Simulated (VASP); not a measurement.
# SiC, rigid-band doping: which settings are enough?

SiC, F-43m (no. 216), 2 atoms in the cell. LDA, rigid bands at a fixed Fermi level; PAW potentials Si, C (LDA set). VASP 6.6.1.

Wanted: carrier densities within 10 %.

Carrier densities: for Fermi levels at -0.1, 0 and 0.05 eV from the valence top, then at -0.05, 0 and 0.1 eV from the conduction bottom; negative numbers are holes.

POSCAR:
```
SiC
1.0
    0.0000000000      2.1790000000      2.1790000000
    2.1790000000      0.0000000000      2.1790000000
    2.1790000000      2.1790000000      0.0000000000
Si C
1 1
Direct
    0.0000000000      0.0000000000      0.0000000000
    0.7500000000      0.7500000000      0.7500000000
```

The series start from k mesh: 18 × 18 × 18; Cutoff ENCUT (eV): 400. Each series keeps the choices made before it, and each single choice may use up half of a tolerance.

## k mesh

| k mesh | Carrier densities, largest deviation | Time (s) |
|---|---|---|
| 9 × 9 × 9 | 7193 % | 12 |
| 13 × 13 × 13 | 2320 % | 16 |
| 18 × 18 × 18 | 364 % | 22 |
| 25 × 25 × 25 | 271 % | 35 |
| 34 × 34 × 34 (reference) | 0 % | 66 |

Chosen: 34 × 34 × 34; the next looser run already misses, so convergence isn't shown beyond this value.

## Cutoff ENCUT (eV)

| Cutoff ENCUT (eV) | Carrier densities, largest deviation | Time (s) |
|---|---|---|
| 250 | 36 % | 36 |
| 300 | 5.1 % | 50 |
| 350 | 13 % | 55 |
| 400 | 8.4 % | 66 |
| 500 | 0.22 % | 77 |
| 600 | 0.17 % | 146 |
| 750 (reference) | 0 % | 147 |

Chosen: 500, the loosest value from which every tighter one stays within half of the tolerance.

## All choices together

| Input | Carrier densities, largest deviation | Time (s) |
|---|---|---|
| the mesh of a ground-state run (naive) | 7162 % | 11 |
| chosen settings | 0.22 % | 77 |
| reference settings throughout | 0 % | 147 |

The chosen settings stay within the tolerance of the reference run, but the reference itself isn't shown to be converged in: k mesh.

Values of the reference run: Carrier densities: -9.26e20, -1.2e20, -2.29e19, 1.38e18, 1.01e19, 9.06e19 cm^-3.

## The input

INCAR.step1:
```
PREC = Accurate
ENCUT = 500
EDIFF = 1E-6
ISMEAR = 0
SIGMA = 0.02
LASPH = True
LREAL = False
ALGO = Normal
NELM = 120
LWAVE = False
LCHARG = True
NBANDS = 11
KPAR = 2
GGA = CA
```

INCAR.step2, as INCAR.step1 but for:
```
- LWAVE = False
- LCHARG = True
+ LCHARG = False
+ ISTART = 0
+ LWAVE = True
+ ICHARG = 11
```

INCAR.step3:
```
PREC = Accurate
ENCUT = 500
EDIFF = 1E-6
ISMEAR = -1
SIGMA = 0.02585
LASPH = True
LREAL = False
ALGO = None
NELM = 1
LCHARG = False
NBANDS = 11
GGA = CA
ISTART = 1
LWAVE = False
ICHARG = 11
KPAR = 2
EFERMI = 7.9622
```

INCAR.step4, as INCAR.step3 but for:
```
- EFERMI = 7.9622
+ EFERMI = 8.0622
```

INCAR.step5 to INCAR.step8 change the same tags: EFERMI = 8.1122, 9.3164, 9.3664, 9.4664.

KPOINTS.step1:
```
k-points
0
Gamma
  9 9 9
```

KPOINTS.step2:
```
Automatic mesh
0
Gamma
  34 34 34
  0 0 0
```

Commands (each step's output is kept before the next begins):
```
cat potpaw_LDA.64/Si/POTCAR potpaw_LDA.64/C/POTCAR > POTCAR
cp INCAR.step1 INCAR
cp KPOINTS.step1 KPOINTS
mpirun -np 2 vasp_std > vasp.out
cp INCAR.step2 INCAR
cp KPOINTS.step2 KPOINTS
mpirun -np 2 vasp_std > vasp.out
cp INCAR.step3 INCAR
mpirun -np 2 vasp_std > vasp.out
cp INCAR.step4 INCAR
mpirun -np 2 vasp_std > vasp.out
cp INCAR.step5 INCAR
mpirun -np 2 vasp_std > vasp.out
cp INCAR.step6 INCAR
mpirun -np 2 vasp_std > vasp.out
cp INCAR.step7 INCAR
mpirun -np 2 vasp_std > vasp.out
cp INCAR.step8 INCAR
mpirun -np 2 vasp_std > vasp.out
```

The chosen input took VASP 6.6.1 77 s on 2 cores (Intel Xeon Platinum 8259CL @ 2.50GHz (Skylake/Cascade Lake)), a shared host.

## An input that fails: Fermi levels taken from another run whose energies lie 1 eV higher

It runs to its end, but against the starting run it is off by 49697 % in the carrier densities.

Changed tags against the starting input:
```
(step 3)
- EFERMI = 7.968
+ EFERMI = 8.968
(step 4)
- EFERMI = 8.068
+ EFERMI = 9.068
(step 5)
- EFERMI = 8.118
+ EFERMI = 9.118
(step 6)
- EFERMI = 9.3165
+ EFERMI = 10.3165
(step 7)
- EFERMI = 9.3665
+ EFERMI = 10.3665
(step 8)
- EFERMI = 9.4665
+ EFERMI = 10.4665
```
